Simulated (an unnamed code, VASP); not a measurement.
# YSi2Ir2: VASP beside the unnamed code

Wanted: the spread between two codes on one cell, functional and k mesh. The cell comes out of the VASP series on this material, whose earlier steps may have relaxed, scaled or displaced it; both programs get it as it stands.

Program: the unnamed code. Level of theory: plane waves, with VASP 6.6.1 beside it; relaxation of cell and atoms at PBE. Results are calculated unless marked as measured.

### 1. Set-up

The structure is tetragonal, space group I4/mmm (No. 139). Conventional cell: a = 4.082 Å, b = 4.082 Å, c = 9.970 Å, α = 90.00°, β = 90.00°, γ = 90.00°. Nearest to Ir lie 4 Si at 2.41 Å and 4 Ir at 2.89 Å and 4 Y at 3.22 Å. Nearest to Y lie 10 Si at 3.13 to 3.77 Å and 8 Ir at 3.22 Å. Si has 4 Ir at 2.41 Å and 1 Si at 2.42 Å and 5 Y at 3.13 to 3.77 Å nearest. Farther neighbours are not listed.

### 2. The unnamed code: relaxation of cell and atoms, PBE

The unnamed code runs on its default PAW (the set named soft_2) files.

The relaxed volume is the usual yardstick between codes: its relative difference is about their pressure difference at one cell divided by the bulk modulus.

Contents of input.yaml:

```yaml
crystal:
  lattice:
    - [-2.0410364061, 2.0410364061, 4.9850557358]
    - [2.0410364061, -2.0410364061, 4.9850557358]
    - [2.0410364061, 2.0410364061, -4.9850557358]
  atoms:
    - { symbol: Ir, position: [0.25, 0.75, 0.5] }
    - { symbol: Ir, position: [0.75, 0.25, 0.5] }
    - { symbol: "Y", position: [0.0, 0.0, 0.0] }
    - { symbol: Si, position: [0.3786116947, 0.3786116947, 0.0] }
    - { symbol: Si, position: [0.6213883053, 0.6213883053, 0.0] }
hamiltonian:
  xc: pbe
  pseudopotentials: { kind: paw }
kpoints:
  mp_grid: { grid: [10, 10, 10] }
scf:
  occupations: { method: methfessel_paxton, width: 0.15 }
relax:
  f_tol: 0.01
  max_steps: 60
  cell: { stress_tol: 0.05 }
output:
  forces: true
  stress: true
```

The run is started by

```sh
dft run input.yaml --threads 4 --pin off --max-ram 9216MiB --backend cpu --events-out ev --progress --plain --runs-dir out
```

Numbers of over 12 decimals in the logs are rounded to 6 here.

The log of the run:

```text
Engine: dft, aarch64-unknown-linux-gnu
Pseudopotentials: kind: paw
Pseudopotential: Ir, paw, valence charge 17, recommended cutoff 420 eV (normal), Ir.paw
Pseudopotential: Y, paw, valence charge 11, recommended cutoff 420 eV (normal), Y.paw
Pseudopotential: Si, paw, valence charge 4, recommended cutoff 420 eV (normal), Si.paw
Functional definition: PBE
  parameter kappa = 0.804
  parameter beta = 0.066725
  exchange = pbe_x(kappa = kappa, mu = beta*pi^2/3)
  correlation = pbe_c(beta = beta)
Crystal: 5 atoms, lattice volume = 83.068 Å³
Basis set: ecut = 420 eV, 1653 PW (Γ), exchange–correlation on 80×80×80 points (8 copies of the dense FFT grid, shifted against one another)
Bands: 32, of which v1, the nominal top of the filled ones, is band 27 counted from 1 (26 counted from 0)
Symmetry: 16 space group operations
Space group: I4/mmm (ITA 139), of the structure as read, at distance tolerance 4.4e-5 Å
k-points: 102 of 1000
Non-local potential: Ir, projectors of the file, l = 0: 3, l = 1: 2, l = 2: 2, l = 3: 1
Non-local potential: Y, projectors of the file, l = 0: 3, l = 1: 2, l = 2: 2, l = 3: 1
Non-local potential: Si, projectors of the file, l = 0: 2, l = 1: 2, l = 2: 2
PAW form: soft (Blöchl's): semilocal exchange-correlation on the pseudo side does not see the compensation charge
PAW one-centre angular grid: Ir, 590 points (default); XC on 64 Gauss nodes
PAW one-centre angular grid: Y, 590 points (default); XC on 64 Gauss nodes
PAW one-centre angular grid: Si, 110 points (default); XC on 64 Gauss nodes
Initial density: superposition of atomic densities (neutral atoms: chi_scale 0, normalization atom), corrected by the library's trained network
Initial wavefunctions: pseudopotential atomic-orbital guess
Functional: x = pbe(κ = 0.804, μ = 0.219515), c = pbe(β = 0.066725)
SCF iter   1: F=—  HF=-28996.322457 eV  |F-HF|=—  |Δ(HF+E_count)|=         —  Δρ=2.70e-3  dr2=4.63e-3  ethr=1.77e-3  ⟨swp⟩=5.2  Hψ=12756  notcnv=0
preconditioner: auto → Kerker (q_TF=auto, 2.531 Å⁻¹)  [metal: Δε(μ)=0.002 eV  Ē_g=9.877 eV  σ=0.150 eV  W_gap=0.01  n_scr=32 (ndim 8)  ℏωp=24.1 eV  f_vac=0.000  D(μ)=2.10/eV (n_scr^D=10)]
SCF iter   2: F=—  HF=-28996.323355 eV  |F-HF|=—  |Δ(HF+E_count)|=   8.98e-4  S|Δr|=    0.00e0  Δρ=1.44e-3  dr2=1.23e-3  ethr=8.74e-6  ⟨swp⟩=2.1  Hψ=5644  notcnv=0
SCF iter   3: F=—  HF=-28996.323408 eV  |F-HF|=—  |Δ(HF+E_count)|=   5.28e-5  S|Δr|=    0.00e0  Δρ=3.17e-4  dr2=1.32e-4  ethr=2.32e-6  ⟨swp⟩=2.4  Hψ=4671  notcnv=0
SCF iter   4: F=—  HF=-28996.323380 eV  |F-HF|=—  |Δ(HF+E_count)|=   2.81e-5  S|Δr|=    0.00e0  Δρ=9.08e-5  dr2=1.38e-5  ethr=2.49e-7  ⟨swp⟩=2.1  Hψ=4505  notcnv=0
SCF iter   5: F=—  HF=-28996.323373 eV  |F-HF|=—  |Δ(HF+E_count)|=   6.77e-6  S|Δr|=    0.00e0  Δρ=1.80e-5  dr2=4.94e-7  ethr=2.60e-8  ⟨swp⟩=2.0  Hψ=4800  notcnv=0
SCF iter   6: F=-28996.323373 eV  HF=-28996.323373 eV  |F-HF|=1.12e-8  |Δ(HF+E_count)|=   2.45e-8  S|Δr|=    0.00e0  Δρ=4.18e-6  dr2=1.91e-8  ethr=1.89e-10  ⟨swp⟩=4.0  Hψ=10396  notcnv=0
SCF 1 converged in 6 iterations: F = -28996.323373 eV  dr2 = 1.91e-8
  greatest PAW one-centre occupation: 1.000 electrons in one spin orbital (limit 2), on the Ir atom at site 1 (counted from 0), in its partial waves of l = 0
relax step   1: F+E_penalty+E_count = -28996.32337324 eV  Δ(F+E_penalty+E_count) = +0.000e0 eV  max|allowed force component| = 4.566e-2 eV/Å  Δτ_max = 0.0000 Å  P = -0.087 GPa  Ω = 83.068 Å³  (6 SCF iters, dr2 threshold 1.00e-7 eV, accepted)
[...]
relax step   2: F+E_penalty+E_count = -28996.32348795 eV  Δ(F+E_penalty+E_count) = -1.147e-4 eV  max|allowed force component| = 1.709e-2 eV/Å  Δτ_max = 0.0010 Å  P = +0.049 GPa  Ω = 83.028 Å³  energy of the carried Pulay correction = +1.033e-5 eV  (3 SCF iters, dr2 threshold 1.30e-7 eV, accepted)
[...]
relax step   3: F+E_penalty+E_count = -28996.32349348 eV  Δ(F+E_penalty+E_count) = -5.522e-6 eV  max|allowed force component| = 5.793e-3 eV/Å  Δτ_max = 0.0012 Å  P = -0.018 GPa  Ω = 83.075 Å³  energy of the carried Pulay correction = -1.945e-6 eV  (4 SCF iters, dr2 threshold 1.83e-8 eV, accepted)
[...]
relax step   4: F+E_penalty+E_count = -28996.32349376 eV  Δ(F+E_penalty+E_count) = -2.874e-7 eV  max|allowed force component| = 5.800e-3 eV/Å  Δτ_max = 0.0000 Å  P = -0.018 GPa  Ω = 83.075 Å³  stress off target by 2.34e-2 GPa  SCF on the basis re-selected at this cell (its energy is not comparable with the rows above)  (4 SCF iters)
basis re-selected at this cell: Δ(F+E_penalty+E_count) = -2.874e-7 eV, ΔP = -0.000 GPa vs the last step (what re-selecting the basis moved, of the pressure what is left beyond the Pulay correction that the steps carried, after the strain that the cell walked since its last selection, with what the two solves' SCF thresholds leave and, on support functions, any second-order correction that the steps lacked; it is no m [...]
SCF converged after 4 iterations
Stability not checked: this state was not tested for a lower state beside it, because cold or Methfessel-Paxton smearing, or corrected tetrahedra, fill the levels in a way that the test cannot read (fill_not_monotonic; see scf.lower_state_search)
Free energy (F): -28996.323494 eV
Harris-Foulkes:  -28996.323494 eV  (|F-HF|=2.18e-11)
Internal energy: -28996.321026 eV  (E = F + TS)
E sigma→0 (E₀):  -28996.322877 eV
Entropy (-TS):   -0.002468 eV (-0.494 meV/atom)
Fermi energy:    16.154536 eV
--- Per-component energies (eV) ---
  E_band       = -452.834324
  E_kinetic    = 1641.551642
  E_local      = -4391.286755  (includes V_loc(G=0)·N_el)
  E_nonlocal   = 244.090620
  E_hartree    = 1737.622264
  E_xc         = -825.021285
  E_vxc        = -900.003718  (∫ρ·V_xc dr)
  E_paw        = -22297.943667  (= ΣΔE_a)
  E_vpaw       = -522.430679  (= ΣTr[D̂ρ^β])
  E_aug_tail   = 0.000153  (compensation charges beyond the density's cutoff)
  E_ewald      = -5105.333998
  E_smearing   = -0.002468  (= −TS)
  E_closure    = -0.000000  (closes the sum)
  Σ components = -28996.323494   (vs F -28996.323494, Δ=0.00e0)
--- Forces (eV/Å), atoms counted from 1 ---
  atom   1  Ir     0.00000000    -0.00000000     0.00000000
  atom   2  Ir     0.00000000    -0.00000000     0.00000000
  atom   3  Y      0.00000000     0.00000000    -0.00000000
  atom   4  Si     0.00000000     0.00000000     0.00580049
  atom   5  Si     0.00000000     0.00000000    -0.00580049
  max |Σ_I F_I| component: 3.73e-17 eV/Å
--- Stress (GPa, compression-positive) ---
       -0.023414      -0.000000       0.000000
       -0.000000      -0.023414       0.000000
        0.000000       0.000000      -0.006704
  P = ⅓ Tr σ = -0.0178 GPa (-0.178 kbar)
--- Relaxed structure (3 steps of the walk, 3 accepted, 1 SCFs on fresh bases) ---
  F+E_penalty+E_count = -28996.32349376 eV   max|allowed force component| = 5.800e-3 eV/Å   (the final SCF, on the basis selected at the relaxed cell)
  cell:  # Å, volume = 83.0751 Å³
    - [-2.040494, 2.040494, 4.988157]
    - [2.040494, -2.040494, 4.988157]
    - [2.040494, 2.040494, -4.988157]
  atoms:
    - { symbol: Ir, position: [0.250000, 0.75, 0.5] }
    - { symbol: Ir, position: [0.75, 0.250000, 0.5] }
    - { symbol: Y, position: [0, 0, 0] }
    - { symbol: Si, position: [0.378390, 0.378390, 0] }
    - { symbol: Si, position: [0.621610, 0.621610, 0] }
```

Run time: 14 s. Hardware: 4 threads of Arm Neoverse V1, shared host; peak memory 0.57 GiB.

### 3. VASP: relaxation of cell and atoms, PBE

The same cell, functional, mesh and smearing now go to VASP, with its own data sets and cutoff.

Lines of VASP's logs that name or quote its potential files are left out.

Contents of INCAR:

```
SYSTEM = YSi2Ir2
PREC = Accurate
ENCUT = 450
EDIFF = 1E-06
NELM = 100
ISMEAR = 1
SIGMA = 0.15
LREAL = .FALSE.
ALGO = Normal
GGA = PE
NBANDS = 24
LASPH = .TRUE.
LORBIT = 11
LWAVE = .FALSE.
LCHARG = .FALSE.
KPAR = 8
IBRION = 2
NSW = 50
ISIF = 3
EDIFFG = -0.006
```

Contents of POSCAR:

```
YSi2Ir2
1.0
   -2.0410364061      2.0410364061      4.9850557358
    2.0410364061     -2.0410364061      4.9850557358
    2.0410364061      2.0410364061     -4.9850557358
Ir Y Si
2 1 2
Direct
    0.2500000000      0.7500000000      0.5000000000
    0.7500000000      0.2500000000      0.5000000000
    0.0000000000      0.0000000000      0.0000000000
    0.3786116947      0.3786116947      0.0000000000
    0.6213883053      0.6213883053      0.0000000000
```

Contents of KPOINTS:

```
Automatic mesh
0
Gamma
10 10 10
0 0 0
```

PAW data sets: Ir, Y_sv and Si (PBE family, release 64).

The run is started by

```sh
mpirun -np 8 vasp_std
```

The log of the run:

```text
[banner, memory and clock lines left out]
running    8 mpi-ranks, on    1 nodes
 distrk:  each k-point on    1 cores,    8 groups
 distr:  one band on    1 cores,    1 groups

 POSCAR found type information on POSCAR IrY Si
 POSCAR found :  3 types and       5 ions
|                                                                             |
|           W    W    AA    RRRRR   N    N  II  N    N   GGGG   !!!           |
|           W    W   A  A   R    R  NN   N  II  NN   N  G    G  !!!           |
|           W    W  A    A  R    R  N N  N  II  N N  N  G       !!!           |
|           W WW W  AAAAAA  RRRRR   N  N N  II  N  N N  G  GGG   !            |
|           WW  WW  A    A  R   R   N   NN  II  N   NN  G    G                |
|           W    W  A    A  R    R  N    N  II  N    N   GGGG   !!!           |
|                                                                             |
|     For optimal performance we recommend to set                             |
|       NCORE = 2 up to number-of-cores-per-socket                            |
|     NCORE specifies how many cores store one orbital (NPAR=cpu/NCORE).      |
|     This setting can greatly improve the performance of VASP for DFT.       |
|     The default, NCORE=1 might be grossly inefficient on modern             |
|     multi-core architectures or massively parallel machines. Do your        |
|     Unfortunately you need to use the default for GW and RPA                |
|     calculations (for HF NCORE is supported but not extensively tested      |
|     yet).                                                                   |
|                                                                             |

 LDA part: xc-table for (Slater+PW92), standard interpolation
 POSCAR, INCAR and KPOINTS ok, starting setup
 FFT: planning ... GRIDC
 FFT: planning ... GRID_SOFT
 FFT: planning ... GRID
 WAVECAR not read
 entering main loop
       N       E                     dE             d eps       ncg     rms          rms(c)
DAV:   1     0.239771499489E+03    0.23977E+03   -0.15347E+04  4896   0.130E+03
DAV:   2    -0.221751799708E+02   -0.26195E+03   -0.25080E+03  4912   0.368E+02
DAV:   3    -0.419335336659E+02   -0.19758E+02   -0.19347E+02  7176   0.833E+01
DAV:   4    -0.426895337488E+02   -0.75600E+00   -0.75438E+00  7752   0.177E+01
DAV:   5    -0.427036722766E+02   -0.14139E-01   -0.14135E-01  7024   0.191E+00    0.356E+01
DAV:   6    -0.408148503682E+02    0.18888E+01   -0.83251E+00  8040   0.238E+01    0.185E+01
DAV:   7    -0.405224752404E+02    0.29238E+00   -0.23080E+00  7808   0.103E+01    0.121E+01
DAV:   8    -0.404384868965E+02    0.83988E-01   -0.61757E-01  7688   0.687E+00    0.262E+00
DAV:   9    -0.404278606618E+02    0.10626E-01   -0.69563E-02  6232   0.164E+00    0.521E-01
DAV:  10    -0.404276623969E+02    0.19826E-03   -0.75220E-03  7280   0.706E-01    0.182E-01
DAV:  11    -0.404276090534E+02    0.53344E-04   -0.63539E-04  7520   0.192E-01    0.112E-01
DAV:  12    -0.404276114245E+02   -0.23711E-05   -0.62210E-05  6952   0.652E-02    0.203E-02
DAV:  13    -0.404276105301E+02    0.89444E-06   -0.71401E-06  6872   0.193E-02
   1 F= -.40427611E+02 E0= -.40426797E+02  d E =-.404276E+02
 curvature:   0.00 expect dE= 0.000E+00 dE for cont linesearch  0.000E+00
 trial: gam= 0.00000 g(F)=  0.730E-06 g(S)=  0.100E-04 ort = 0.000E+00 (trialstep = 0.100E+01)
 search vector abs. value=  0.108E-04
 reached required accuracy - stopping structural energy minimisation
```

From OUTCAR (step 3):

```text
ion  position               nearest neighbor table
   1  0.250  0.750  0.500-   4 2.41   5 2.41   4 2.41   5 2.41   2 2.89   2 2.89   2 2.89   2 2.89
                             3 3.22   3 3.22   3 3.22   3 3.22
   2  0.750  0.250  0.500-   4 2.41   5 2.41   4 2.41   5 2.41   1 2.89   1 2.89   1 2.89   1 2.89
                             3 3.22   3 3.22   3 3.22   3 3.22
   3  0.000  0.000  0.000-   5 3.13   5 3.13   5 3.13   4 3.13   5 3.13   4 3.13   4 3.13   4 3.13
                             1 3.22   2 3.22   2 3.22   1 3.22   2 3.22   1 3.22   1 3.22   2 3.22
   4  0.379  0.379  0.000-   1 2.41   2 2.41   1 2.41   2 2.41   5 2.42   3 3.13   3 3.13   3 3.13
                             3 3.13
   5  0.621  0.621  0.000-   1 2.41   2 2.41   1 2.41   2 2.41   4 2.42   3 3.13   3 3.13   3 3.13
                             3 3.13

  LATTYP: Found a body centered tetragonal cell.
 ALAT       =     4.0820728122
 C/A-ratio  =     2.4424139231

 Subroutine GETGRP returns: Found 16 space group operations
 (whereof 16 operations were pure point group operations)

The static configuration has the point symmetry D_4h.

 Found    102 irreducible k-points:

   k-points           NKPTS =    102   k-points in BZ     NKDIM =    102   number of bands    NBANDS=     24

   dimension x,y,z NGX =    40 NGY =   40 NGZ =   40
   dimension x,y,z NGXF=    80 NGYF=   80 NGZF=   80

   ENCUT  =  450.0 eV  33.07 Ry    5.75 a.u.   9.96  9.96  9.96*2*pi/ulx,y,z

   NELECT =      37.0000    total number of electrons

 k-points in reciprocal lattice and weights: Automatic mesh
   0.00000000  0.00000000  0.00000000       0.001
   0.10000000 -0.00000000  0.00000000       0.008
   0.20000000 -0.00000000  0.00000000       0.008
   0.30000000 -0.00000000  0.00000000       0.008
   0.40000000 -0.00000000  0.00000000       0.008
   0.50000000 -0.00000000  0.00000000       0.004
   0.10000000  0.10000000  0.00000000       0.008
   0.20000000  0.10000000  0.00000000       0.016
   0.30000000  0.10000000  0.00000000       0.016
[...]
-0.40000000 -0.40000000  0.40000000       0.002
   0.50000000  0.50000000  0.50000000       0.001

 average (electrostatic) potential at core
       1 -50.4707       2 -50.4707       3 -32.5087       4 -81.3408       5 -81.3408

 E-fermi :   8.2182

 k-point     1 :       0.0000    0.0000    0.0000
  band No.  band energies     occupation
    ...
     15       6.1039      2.00000
     16       7.1005      2.00000
     17       7.1005      2.00000
     18       7.1119      2.00000
     19       7.6009      2.00000
     20       8.8454     -0.00000
     21      10.4678     -0.00000
     22      10.4678     -0.00000
     23      10.8016     -0.00000
     24      11.7826      0.00000

 k-point     2 :       0.1000   -0.0000    0.0000
  band No.  band energies     occupation
    ...
     15       6.1721      2.00000
     16       6.9171      2.00000
     17       6.9840      2.00000
     18       7.0284      2.00000
     19       7.6258      2.00000
     20       8.9567     -0.00000
     21       9.8211     -0.00000
     22      10.2769     -0.00000
     23      11.6324      0.00000
     24      12.0409      0.00000

 k-point     3 :       0.2000   -0.0000    0.0000
  band No.  band energies     occupation
    ...
     15       6.3497      2.00000
     16       6.4787      2.00000
     17       6.6073      2.00000
     18       6.8800      2.00000
     19       7.7424      2.00007
     20       8.9171     -0.00000
     21       9.5826     -0.00000
     22      10.1870     -0.00000
     23      12.3703      0.00000
     24      12.7040      0.00000

  Total        0.0219646      0.0219646      0.0086038      0.0000000     -0.0000000      0.0000000
  in kB        0.4236454      0.4236454      0.1659476      0.0000000     -0.0000000      0.0000000
  external PRESSURE =       0.3377461 kB  Pullay stress =       0.0000000 kB

  energy-cutoff  :      450.00
  volume of cell :       83.07
      direct lattice vectors                 reciprocal lattice vectors
    -2.041036406  2.041036406  4.985055736     0.000000000  0.244973582  0.100299781
     2.041036406 -2.041036406  4.985055736     0.244973582  0.000000000  0.100299781
     2.041036406  2.041036406 -4.985055736     0.244973582  0.244973582  0.000000000

 POSITION                                       TOTAL-FORCE (eV/Angst)
 -----------------------------------------------------------------------------------
      2.04104      0.00000      2.49253        -0.000000     -0.000000      0.000000
      0.00000      2.04104      2.49253        -0.000000     -0.000000      0.000000
      0.00000      0.00000      0.00000        -0.000000     -0.000000      0.000000
      0.00000      0.00000      3.77480         0.000000      0.000000      0.002751
      0.00000      0.00000      6.19531        -0.000000     -0.000000     -0.002751
 -----------------------------------------------------------------------------------
    total drift:                               -0.000000     -0.000000     -0.000000

  FREE ENERGIE OF THE ION-ELECTRON SYSTEM (eV)
  ---------------------------------------------------
  free  energy   TOTEN  =       -40.4276105301 eV

  energy  without entropy=      -40.4251706599  energy(sigma->0) =      -40.42679724

 reached required accuracy - stopping structural energy minimisation

 total charge
# of ion       s       p       d       f       tot
--------------------------------------------------
    1        0.660   0.712   7.186   0.000   8.559
    2        0.660   0.712   7.186   0.000   8.559
    3        2.165   6.346   0.970   0.045   9.525
    4        0.730   0.916   0.000   0.000   1.646
    5        0.730   0.916   0.000   0.000   1.646
--------------------------------------------------
tot          4.946   9.602  15.343   0.045  29.935

[... 3 further parts left out ...]
```

CONTCAR:

```
YSi2Ir2
   1.00000000000000
    -2.0410364060999999    2.0410364060999999    4.9850557357999996
     2.0410364060999999   -2.0410364060999999    4.9850557357999996
     2.0410364060999999    2.0410364060999999   -4.9850557357999996
  Ir              Y               Si
     2     1     2
Direct
     0.2500000000000000    0.7500000000000000    0.5000000000000000
     0.7500000000000000    0.2500000000000000    0.5000000000000000
     0.0000000000000000    0.0000000000000000    0.0000000000000000
     0.3786116946999982    0.3786116946999982    0.0000000000000000
     0.6213883053000018    0.6213883053000018    0.0000000000000000
```

### 4. Side by side

Known differences besides the PAW data sets themselves: both relaxations stop at a tolerance, which leaves soft axes loose, and VASP keeps its plane-wave basis; the data sets hold 53 valence electrons in the unnamed code (default PAW (the set named soft_2) files) and 37 in VASP; the cutoff is 420 eV in the unnamed code and 450 eV in VASP; the unnamed code adds a Pulay correction to the stress that steers its cell, VASP none. Total energies have different zeros and are not compared.

Compared:

```tsv
quantity	unnamed code	VASP	difference
volume (Å³)	83.08	83.07	+0.01 %
edge a after relaxation, in the typed setting (Å)	5.763	5.760	+0.04 %
```

The walks stopped with -0.02 GPa left in the unnamed code and 0.03 GPa in VASP; each walk ends within a tolerance, so the volume difference is uncertain by about these residues over the bulk modulus, most in soft cells.

### 5. What came out

- difference in edge a after relaxation, in the typed setting (relaxation of cell and atoms, PBE): 0.040 %

**Reading.** The difference in edge a after relaxation, in the typed setting is 0.040 % (relaxation of cell and atoms, PBE), within the 1.2 % picked in this series as the mark of a large difference, as far as the stopping tolerances let one tell. How closely two codes agree says nothing of how well the functional describes the real material.

[Lines on the potential files, build, host, timing and source positions are cut from VASP's logs without a mark.]

[Logs are printed without paths, hosts, clocks, repeated set-up lines and the standing remarks that a program may print on its own settings, such as how far it seeks lower states.]

[Hosts, paths, dates, database ids (printed as entryN), source tags and the programs' standing remarks are cut or masked in the printed files.]
